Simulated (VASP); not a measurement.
# In2Ni3S2 with r2SCAN: from relaxation to properties, part 4 of 8

What structure and properties does r2SCAN give In2Ni3S2, and how near are they to the measured ones? The start is a computed cell from the Materials Project.

VASP 6.6.1; r2SCAN, spin-polarised from a ferromagnetic start; plane waves and PAW (In_d, Ni, S).

So far. Step 3 (Single point with fields (r2SCAN)): In this run the pressure is 0.02 GPa, small enough to go on. Step 4 (Band structure (r2SCAN)): There is no gap at this level.

## (5) Total and projected DOS (r2SCAN)

A density of states needs more k-points than a total energy; ISMEAR = -5 takes tetrahedra, and LORBIT projects the states on the PAW spheres. The mesh is finer than in the run before.

The input, INCAR:

```
SYSTEM = In2Ni3S2
PREC = Accurate
ENCUT = 400
EDIFF = 1E-06
NELM = 100
ISMEAR = -5
SIGMA = 0.05
LREAL = .FALSE.
ALGO = Normal
METAGGA = R2SCAN
LASPH = .TRUE.
NBANDS = 58
ISPIN = 2
MAGMOM = 0 0 1 1 1 0 0
LMAXMIX = 4
LORBIT = 11
LWAVE = .FALSE.
LCHARG = .FALSE.
KPAR = 4
NEDOS = 2001
```

The input, POSCAR:

```
In2Ni3S2
1.0
    2.6834503590      1.5492907871      4.5078474732
   -2.6834503590      1.5492907871      4.5078474732
    0.0000000000     -3.0985815743      4.5078474732
In Ni S
2 3 2
Direct
    0.5000000000      0.5000000000      0.5000000000
    0.0000000000      0.0000000000      0.0000000000
    0.5000000000      0.0000000000      0.0000000000
    0.0000000000      0.5000000000      0.0000000000
    0.0000000000      0.0000000000      0.5000000000
    0.7232349648      0.7232349648      0.7232349648
    0.2767650352      0.2767650352      0.2767650352
```

The input, KPOINTS:

```
Automatic mesh
0
Gamma
8 8 8
0 0 0
```

PAW data sets: In_d, Ni and S (PBE family, release 64).

Launch:

```sh
$ mpirun -np 4 vasp_std
```

Output:

```text
[... set-up lines as in an earlier step ...]
 entering main loop
       N       E                     dE             d eps       ncg     rms          rms(c)
DAV:   1     0.538726204155E+03    0.53873E+03   -0.23867E+04 15256   0.133E+03
DAV:   2    -0.212797751739E+02   -0.56001E+03   -0.51967E+03 15080   0.357E+02
DAV:   3    -0.109841210399E+03   -0.88561E+02   -0.84210E+02 16326   0.149E+02
DAV:   4    -0.114586820823E+03   -0.47456E+01   -0.47063E+01 17998   0.361E+01
DAV:   5    -0.114787888026E+03   -0.20107E+00   -0.20102E+00 23322   0.678E+00    0.244E+01
DAV:   6    -0.109799343105E+03    0.49885E+01   -0.39722E+01 18812   0.866E+01    0.318E+01
DAV:   7    -0.100349226880E+03    0.94501E+01   -0.13264E+01 19398   0.569E+01    0.955E+00
DAV:   8    -0.100514559114E+03   -0.16533E+00   -0.24262E+00 20706   0.168E+01    0.516E+00
DAV:   9    -0.100445919658E+03    0.68639E-01   -0.69557E-01 19006   0.721E+00    0.154E+00
DAV:  10    -0.100457982738E+03   -0.12063E-01   -0.79149E-02 20672   0.208E+00    0.975E-01
DAV:  11    -0.100460915270E+03   -0.29325E-02   -0.13879E-02 17526   0.603E-01    0.666E-01
DAV:  12    -0.100462117887E+03   -0.12026E-02   -0.28747E-03 20016   0.367E-01    0.264E-01
DAV:  13    -0.100462183016E+03   -0.65129E-04   -0.59538E-04 19008   0.202E-01    0.112E-01
DAV:  14    -0.100462196918E+03   -0.13902E-04   -0.88510E-05 21078   0.565E-02    0.677E-02
DAV:  15    -0.100462212667E+03   -0.15749E-04   -0.32931E-05 19874   0.339E-02    0.244E-02
DAV:  16    -0.100462224098E+03   -0.11430E-04   -0.12202E-05 18174   0.223E-02    0.174E-02
DAV:  17    -0.100462226643E+03   -0.25458E-05   -0.18510E-06 12806   0.112E-02    0.701E-03
DAV:  18    -0.100462228033E+03   -0.13894E-05   -0.76285E-07  8546   0.719E-03    0.385E-03
DAV:  19    -0.100462228036E+03   -0.37162E-08    0.23553E-07  8270   0.521E-03
   1 F= -.10046223E+03 E0= -.10046223E+03  d E =0.000000E+00  mag=    -0.0028
 -----------------------------------------------------------------------------
|                                                                             |
|           W    W    AA    RRRRR   N    N  II  N    N   GGGG   !!!           |
|           W    W   A  A   R    R  NN   N  II  NN   N  G    G  !!!           |
|           W    W  A    A  R    R  N N  N  II  N N  N  G       !!!           |
|           W WW W  AAAAAA  RRRRR   N  N N  II  N  N N  G  GGG   !            |
|           WW  WW  A    A  R   R   N   NN  II  N   NN  G    G                |
|           W    W  A    A  R    R  N    N  II  N    N   GGGG   !!!           |
|                                                                             |
|     Tetrahedron method does not include variations of the Fermi             |
|     occupations, so forces and stress will be inaccurate. We suggest        |
|     using a different smearing scheme ISMEAR = 1 or 2 for metals in         |
|     relaxations.                                                            |
|                                                                             |
 -----------------------------------------------------------------------------
```

Wall time 4.5 min (4 MPI ranks of Intel Xeon 6975P-C (Granite Rapids), shared host); peak memory 2.2 GiB; 18 min of CPU time.

Parts of OUTCAR (step 5):

```text
   k-points           NKPTS =     65   k-points in BZ     NKDIM =     65   number of bands    NBANDS=     58

   NELECT =      68.0000    total number of electrons

 E-fermi :   8.4880

 spin component 1
 k-point     1 :       0.0000    0.0000    0.0000
  band No.  band energies     occupation
    ...
     32       7.1338      1.00000
     33       7.1338      1.00000
     34       7.7417      1.00000
     35       8.1708      1.00000
     36       8.1708      1.16867
     37       9.1428      0.00000
     38       9.1730      0.00000
     39      12.6088      0.00000
     40      12.6088      0.00000
     41      13.7253      0.00000
    ...

 k-point     2 :       0.1250    0.0000    0.0000
  band No.  band energies     occupation
    ...
     31       6.8988      1.00000
     32       7.2247      1.00000
     33       7.3383      1.00000
     34       7.8894      1.00000
     35       8.3535      0.96464
     36       8.4022      0.40214
     37       9.3032      0.00000
     38       9.7079      0.00000
     39      12.5750      0.00000
     40      12.7228      0.00000
    ...

  Total        0.0831914      0.0831914     -0.1950305      0.0000000      0.0000000      0.0000000
  in kB        1.1853372      1.1853372     -2.7788570      0.0000000      0.0000000      0.0000000
  external PRESSURE =      -0.1360609 kB  Pullay stress =       0.0000000 kB

 POSITION                                       TOTAL-FORCE (eV/Angst)
 -----------------------------------------------------------------------------------
      0.00000     -0.00000      6.76177         0.000000     -0.000000      0.000000
      0.00000      0.00000      0.00000         0.000000     -0.000000      0.000000
      1.34173      0.77465      2.25392         0.000000     -0.000000      0.000000
     -1.34173      0.77465      2.25392        -0.000000      0.000000      0.000000
      0.00000     -1.54929      2.25392         0.000000     -0.000000      0.000000
      0.00000     -0.00000      9.78070         0.000000     -0.000000      0.016157
      0.00000     -0.00000      3.74284         0.000000      0.000000     -0.016157
 -----------------------------------------------------------------------------------
    total drift:                                0.000000      0.000000     -0.000000

  FREE ENERGIE OF THE ION-ELECTRON SYSTEM (eV)
  ---------------------------------------------------
  free  energy   TOTEN  =      -100.4622280365 eV

  energy  without entropy=     -100.4622280365  energy(sigma->0) =     -100.46222804

 magnetization (x)
# of ion       s       p       d       tot
------------------------------------------
    1       -0.000   0.000   0.000  -0.000
    2        0.000   0.000   0.000   0.000
    3       -0.000   0.000  -0.001  -0.001
    4       -0.000   0.000  -0.001  -0.001
    5       -0.000   0.000  -0.001  -0.001
    6       -0.000  -0.000   0.000  -0.000
    7       -0.000  -0.000   0.000  -0.000
--------------------------------------------------
tot         -0.000   0.000  -0.003  -0.003

[... 6 parts as in an earlier step ...]

[... 15 further parts left out ...]
```

With tetrahedra the forces and stress of a metal are not exact derivatives of the energy.

This step gave:

```
SCF cycles                                        : 19
irreducible k-points                              : 65
free energy (TOTEN)                               : -100.4622 eV
Fermi energy                                      : 8.488 eV
pressure                                          : -0.01361 GPa
moment of the cell, from the last line of the log : 0 μB
DOS at the Fermi level                            : 2.686 states/eV/cell
```

The density of states has structure finer than the step of the table below, so its rows give means over 1 eV, whole bins alone (the curve runs from -12.0 to 6.54 eV). Peaks (eV: height): total -2.9: 17.1, -2.2: 15.9, -1.7: 23.5, -1.4: 17.0; Ni d -2.9: 13.5, -2.0: 12.9, -1.7: 19.8, -1.4: 14.0; S p -6.2: 1.31, -4.7: 1.51, -4.3: 1.86, -4.0: 3.46; In p -2.9: 0.806, 3.0: 0.739, 4.2: 1.44, 5.0: 1.32; Ni p -4.6: 0.434, -4.3: 0.626, -4.0: 0.957, -1.0: 0.354.

States under -12.0 eV and over 6.5 eV are left out; both spin channels agree and are summed. Table of density of states by energy, zero at the Fermi level; means over each step; values in states/eV/cell:

| energy (eV) | total | Ni d | S p | In p | Ni p | In s | Ni s |
| --- | --- | --- | --- | --- | --- | --- | --- |
| -9 | 0 | 0 | 0 | 0 | 0 | 0 | 0 |
| -8 | 1.80 | 0.0670 | 0.246 | 0.0209 | 0.0834 | 0.442 | 0.203 |
| -7 | 2.46 | 0.251 | 0.478 | 0.0646 | 0.111 | 0.379 | 0.234 |
| -6 | 2.75 | 0.512 | 0.779 | 0.0982 | 0.0991 | 0.0390 | 0.264 |
| -5 | 4.52 | 1.17 | 1.03 | 0.104 | 0.257 | 0.444 | 0.160 |
| -4 | 5.12 | 1.83 | 1.22 | 0.117 | 0.368 | 0.250 | 0.0597 |
| -3 | 7.04 | 5.23 | 0.140 | 0.391 | 0.148 | 0.0580 | 0.0922 |
| -2 | 12.2 | 10.1 | 0.382 | 0.233 | 0.197 | 0.0381 | 0.0581 |
| -1 | 6.52 | 5.07 | 0.363 | 0.119 | 0.186 | 0.0821 | 0.0297 |
| 0 | 2.98 | 1.80 | 0.270 | 0.109 | 0.0861 | 0.185 | 0.0570 |
| 1 | 1.94 | 0.785 | 0.229 | 0.144 | 0.101 | 0.187 | 0.0325 |
| 2 | 2.62 | 0.835 | 0.302 | 0.361 | 0.158 | 0.0766 | 0.0478 |
| 3 | 2.30 | 0.511 | 0.227 | 0.453 | 0.134 | 0.0835 | 0.0709 |
| 4 | 2.96 | 0.461 | 0.296 | 0.646 | 0.126 | 0.0826 | 0.171 |
| 5 | 3.20 | 0.390 | 0.237 | 0.871 | 0.142 | 0.0628 | 0.198 |
| 6 | 2.35 | 0.163 | 0.114 | 0.258 | 0.143 | 0.0498 | 0.458 |

The finer mesh and the other smearing move the Fermi level by -0.08 eV from the 5×5×5 run, one measure of the sampling error in the zero of the bands above. Of the states within 0.3 eV of the Fermi level, the largest shares in the PAW spheres are Ni d 60 %, S p 9 % and In s 6 %. The rest lies in smaller channels or between the spheres.

(Continued in part 5 of 8.)

[Lines on the potential files, build, host, timing and source positions are cut from VASP's logs without a mark.]

[Logs are printed without paths, hosts, clocks, repeated set-up lines and the standing remarks that a program may print on its own settings, such as how far it seeks lower states.]

[Hosts, paths, dates, database ids (printed as entryN), source tags and the programs' standing remarks are cut or masked in the printed files.]

[A measured line is paired with the nearest computed mode of its activity, which favours agreement.]

[In band tables of VASP the shares of atoms and orbitals are scaled to a sum of 1 inside the atoms' spheres.]
